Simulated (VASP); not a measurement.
# Y2C (R-3m) in VASP: single point with PBEsol

Aim: the single point of Y2C with PBEsol.

All numbers are computed with VASP 6.6.1; they aren't measurements. Logs are shortened: lines on timing, memory, paths and dates and some standing lists are left out, and cuts for length are marked.

## Step 1: The cell of the first run

Symmetry: R-3m, No. 166, trigonal system. The conventional cell has a = 3.625 Å, b = 3.625 Å, c = 17.964 Å, α = 90.00°, β = 90.00°, γ = 120.00°. Y (site symmetry 3m) has 3 C at 2.49 Å and 9 Y at 3.42 to 3.62 Å within 3.7 Å. C (site symmetry -3m) has 6 Y at 2.49 Å within 3.3 Å.

## Step 2: Single point, PBEsol

INCAR reads:

```
SYSTEM = Y2C
PREC = Accurate
ENCUT = 520
EDIFF = 1E-7
ISMEAR = -1
SIGMA = 0.1
LREAL = .FALSE.
LASPH = .TRUE.
NELM = 60
ALGO = Normal
ISIF = 2
LWAVE = .FALSE.
LCHARG = .FALSE.
GGA = PS
NBANDS = 20
```

KPOINTS reads:

```
regular mesh
0
G
  10 10 10
  0 0 0
```

POSCAR reads:

```
Y2C
1.0
    1.8124150000      1.0463982900      5.9880000000
   -1.8124150000      1.0463982900      5.9880000000
    0.0000000000     -2.0927965800      5.9880000000
Y C
2 1
Direct
    0.2579300000      0.2579300000      0.2579300000
    0.7420700000      0.7420700000      0.7420700000
    0.0000000000      0.0000000000      0.0000000000
```

Potentials or basis: VASP PAW PBE potentials, release 64 (Y_sv, C).

The run is started by

```sh
$ cat potpaw_PBE.64/Y_sv/POTCAR potpaw_PBE.64/C/POTCAR > POTCAR
$ mpirun -np 1 vasp_std > vasp.out
```

OUTCAR:

```text
SYSTEM = Y2C
   PREC = Accurate
   ENCUT = 520
   EDIFF = 1E-7
   ISMEAR = -1
   LREAL = .FALSE.
   LASPH = .TRUE.
   NELM = 60
   ISIF = 2
   GGA = PS

 ion  position               nearest neighbor table
   1  0.258  0.258  0.258-   3 2.49   3 2.49   3 2.49   2 3.42   2 3.42   2 3.42   2 3.89   2 3.89
                             2 3.89
   2  0.742  0.742  0.742-   3 2.49   3 2.49   3 2.49   1 3.42   1 3.42   1 3.42   1 3.89   1 3.89
                             1 3.89
   3  0.000  0.000  0.000-   2 2.49   2 2.49   1 2.49   1 2.49   2 2.49   1 2.49

  LATTYP: Found a trigonal (rhomboedric) cell.
 ALAT       =     6.3431807095
 COS(alpha) =     0.8367207021

  Lattice vectors:

 A1 = (   1.8124150000,   1.0463982900,   5.9880000000)
 A2 = (  -1.8124150000,   1.0463982900,   5.9880000000)
 A3 = (   0.0000000000,  -2.0927965800,   5.9880000000)

Analysis of symmetry for initial positions (statically):
=====================================================================
 Subroutine PRICEL returns:
 Original cell was already a primitive cell.

 Routine SETGRP: Setting up the symmetry group for a
 trigonal (rhombohedral) supercell.

 Subroutine GETGRP returns: Found 12 space group operations
 (whereof 12 operations were pure point group operations)
 out of a pool of 12 trial point group operations.

The static configuration has the point symmetry D_3d.

Analysis of symmetry for dynamics (positions and initial velocities):
=====================================================================
 Subroutine PRICEL returns:
 Original cell was already a primitive cell.

 Routine SETGRP: Setting up the symmetry group for a
 trigonal (rhombohedral) supercell.

 Subroutine GETGRP returns: Found 12 space group operations
 (whereof 12 operations were pure point group operations)
 out of a pool of 12 trial point group operations.

The dynamic configuration has the point symmetry D_3d.

 Subroutine INISYM returns: Found 12 space group operations
 (whereof 12 operations are pure point group operations),
 and found     1 'primitive' translations

----------------------------------------------------------------------------------------

                                     Primitive cell

  volume of cell :      68.1377

[... 84 lines left out ...]
   ISPIN  =      1    spin polarized calculation?
   LNONCOLLINEAR =      F non collinear calculations
   LSORBIT =      F    spin-orbit coupling
   LASPH  =      T    aspherical Exc in radial PAW
   ENCUT  =  520.0 eV  38.22 Ry    6.18 a.u.  11.79 11.79 11.79*2*pi/ulx,y,z
   NELM   =     60;   NELMIN=  2; NELMDL= -5     # of ELM steps
   EDIFF  = 0.1E-06   stopping-criterion for ELM
   LREAL  =      F    real-space projection
   EDIFFG = 0.1E-05   stopping-criterion for IOM
   NSW    =      0    number of steps for IOM
   IBRION =     -1    ionic relax: 0-MD 1-quasi-New 2-CG
   NFREE  =      0    steps in history (QN), initial steepest desc. (CG)
   ISIF   =      2    stress and relaxation
   ISYM   =      2    0-nonsym 1-usesym 2-fastsym
   POTIM  = 0.5000    time-step for ionic-motion
   TEBEG  =    0.0;   TEEND  =   0.0 temperature during run
   PSTRESS=    0.0 pullay stress
   NELECT =      26.0000    total number of electrons
   NUPDOWN=      -1.0000    fix difference up-down
   EMIN   =  10.00;   EMAX   =-10.00  energy-range for DOS
   EFERMI =   0.00;   METHOD = LEGACY
   ISMEAR =    -1;   SIGMA  =   0.10  broadening in eV -4-tet -1-fermi 0-gaus
   EFERMI_NEDOS =   21; number of points for ismear=-14 and -15
   IALGO  =     38    algorithm
   IMIX   =      4    mixing-type and parameters
     AMIX     =   0.40;   BMIX     =  1.00
     AMIX_MAG =   1.60;   BMIX_MAG =  1.00
  volume/ion in A,a.u.               =      22.71       153.27
  Fermi-wavevector in a.u.,A,eV,Ry     =   1.187417  2.243893 19.183669  1.409960
  Thomas-Fermi vector in A             =   2.323569
   LORBIT       =      0    0 simple, 1 ext, 2 COOP (PROOUT), +10 PAW based schemes
   GGA     = PS    functional components
   LHFCALC =     F    Hartree Fock is set to
   AEXX    =    0.0000 exact exchange contribution
   IVDW    =     0    specifies the selected vdW correction
   LEPSILON=     F    determine dielectric tensor
   LRPA    =     F    only Hartree local field effects (RPA)
 non-spin polarized calculation
  energy-cutoff  :      520.00
  volume of cell :       68.14
 maximum number of plane-waves:      1853
   NGX = 23   NGY = 23   NGZ = 23

 number of electron      26.0000000 magnetization

 Free energy of the ion-electron system (eV)
  ---------------------------------------------------
  ext. energy  EPLUGINS =         0.00000000
  ---------------------------------------------------
  free energy    TOTEN  =       -24.27679900 eV

  energy without entropy =      -24.18924440  energy(sigma->0) =      -24.23302170

 E-fermi :   3.1942     XC(G=0):  -9.9891

 val. band max:        3.1883333100   @ k =  -0.3000   0.3000   0.1000
 cond. band min:       3.1981996274   @ k =   0.4000   0.4000   0.0000
 fundamental gap:      0.0098663173
 Fermi energy:         3.1942325835

 k-point     1 :       0.0000    0.0000    0.0000
  band No.  band energies     occupation
      1     -38.7178      2.00000
      2     -38.6443      2.00000
      3     -19.1013      2.00000
      4     -18.5683      2.00000
      5     -18.5683      2.00000
      6     -18.4942      2.00000
[... 541 lines left out ...]
     19       8.2956      0.00000
     20       8.7338      0.00000

 [... further k-points ...]

------------------------ aborting loop because EDIFF is reached ----------------------------------------

  FORCE on cell =-STRESS in cart. coord.  units (eV):
  Direction    XX          YY          ZZ          XY          YZ          ZX
  --------------------------------------------------------------------------------------
  -------------------------------------------------------------------------------------
  Total       -1.4991170     -1.4991170     -0.7512275      0.0000000      0.0000000      0.0000000
  in kB      -35.2499415    -35.2499416    -17.6642149      0.0000000      0.0000000      0.0000000
  external PRESSURE =     -29.3880327 kB  Pullay stress =       0.0000000 kB

 VOLUME and BASIS-vectors are now :
 -----------------------------------------------------------------------------
  energy-cutoff  :      520.00
  volume of cell :       68.14
      direct lattice vectors                 reciprocal lattice vectors
     1.812415000  1.046398290  5.988000000     0.275875007  0.159276509  0.055666889
    -1.812415000  1.046398290  5.988000000    -0.275875007  0.159276509  0.055666889
     0.000000000 -2.092796580  5.988000000     0.000000000 -0.318553018  0.055666889

 POSITION                                       TOTAL-FORCE (eV/Angst)
 -----------------------------------------------------------------------------------
      0.00000      0.00000      4.63345         0.000000      0.000000      0.566133
      0.00000      0.00000     13.33055         0.000000     -0.000000     -0.566133
      0.00000      0.00000      0.00000         0.000000     -0.000000      0.000000
 -----------------------------------------------------------------------------------
    total drift:                                0.000000      0.000000     -0.000000

  FREE ENERGIE OF THE ION-ELECTRON SYSTEM (eV)
  ---------------------------------------------------
  free  energy   TOTEN  =       -24.2767989983 eV

  energy  without entropy=      -24.1892444049  energy(sigma->0) =      -24.23302170
```

OSZICAR:

```text
N       E                     dE             d eps       ncg     rms          rms(c)
DAV:   1     0.107889182531E+03    0.10789E+03   -0.13335E+04  4656   0.125E+03
DAV:   2    -0.197538523045E+02   -0.12764E+03   -0.12416E+03  5888   0.279E+02
DAV:   3    -0.293748852641E+02   -0.96210E+01   -0.95310E+01  7656   0.525E+01
DAV:   4    -0.297942439788E+02   -0.41936E+00   -0.41810E+00  6392   0.993E+00
DAV:   5    -0.298029433482E+02   -0.86994E-02   -0.86974E-02  6552   0.134E+00    0.409E+01
DAV:   6    -0.244904574881E+02    0.53125E+01   -0.41529E+01  5244   0.231E+01    0.346E+01
DAV:   7    -0.243016247690E+02    0.18883E+00   -0.28841E+00  5676   0.735E+00    0.218E+01
DAV:   8    -0.242868841849E+02    0.14741E-01   -0.38044E-01  6136   0.361E+00    0.405E+00
DAV:   9    -0.242775699158E+02    0.93143E-02   -0.92473E-02  6052   0.142E+00    0.121E+00
DAV:  10    -0.242768112456E+02    0.75867E-03   -0.56607E-03  6052   0.441E-01    0.379E-01
DAV:  11    -0.242768018688E+02    0.93769E-05   -0.59485E-04  6748   0.162E-01    0.939E-02
DAV:  12    -0.242767994247E+02    0.24441E-05   -0.12268E-04  7032   0.682E-02    0.145E-02
DAV:  13    -0.242767994957E+02   -0.70962E-07   -0.42308E-06  6192   0.133E-02    0.150E-02
DAV:  14    -0.242767988466E+02    0.64905E-06   -0.13375E-06  5628   0.763E-03    0.237E-03
DAV:  15    -0.242767989800E+02   -0.13335E-06   -0.11063E-07  3672   0.260E-03    0.952E-04
DAV:  16    -0.242767989983E+02   -0.18271E-07   -0.20334E-08  3528   0.920E-04
   1 F= -.24276799E+02 E0= -.24233022E+02  d E =-.875546E-01
```

stdout:

```text
POSCAR found type information on POSCAR Y C
 POSCAR found :  2 types and       3 ions
 scaLAPACK will be used
 -----------------------------------------------------------------------------
|                                                                             |
|                                                                             |
|     You enforced a specific xc type in the INCAR file but a different       |
|     I HOPE YOU KNOW WHAT YOU ARE DOING!                                     |
|                                                                             |
 -----------------------------------------------------------------------------

 LDA part: xc-table for (Slater+PW92), standard interpolation
 POSCAR, INCAR and KPOINTS ok, starting setup
 FFT: planning ... GRIDC
 FFT: planning ... GRID_SOFT
 FFT: planning ... GRID
 WAVECAR not read
 entering main loop
```

Run time: 5.4 min. Hardware: 1 thread of AMD EPYC 7R43 (Zen 3), shared host; peak memory 0.4 GiB.

What came out:

```
Free energy            : -24.2768 eV
Pressure               : -2.9 GPa
Largest force          : 0.566 eV/Å
Band gap on the k mesh : zero (bands 13 and 14 overlap by 0.27 eV)
```

Forces in eV/Å, atoms in the order of the input:
```
Y    0.000  0.000  0.566
Y    0.000  0.000 -0.566
C    0.000  0.000  0.000
```

Levels at points of the mesh, in eV from the Fermi level:
```tsv
k point	band 9	band 10	band 11	band 12	band 13	band 14	band 15	band 16	band 17	band 18
(0.00, 0.00, 0.00)	-9.13	-3.32	-1.90	-1.25	-1.25	2.11	2.11	2.26	3.95	3.95
(0.50, 0.00, 0.00)	-8.43	-2.82	-1.49	-1.06	-0.25	-0.10	0.88	3.42	3.66	4.32
(0.50, 0.50, 0.00)	-8.45	-3.20	-1.35	-1.18	-0.43	-0.09	1.43	3.73	4.21	5.23
(0.50, 0.50, 0.50)	-8.98	-3.96	-1.18	-1.18	-0.52	0.98	2.35	2.35	3.78	3.78
```

Caveat: the PAW data sets were made with another functional, which shifts forces and pressure a little.
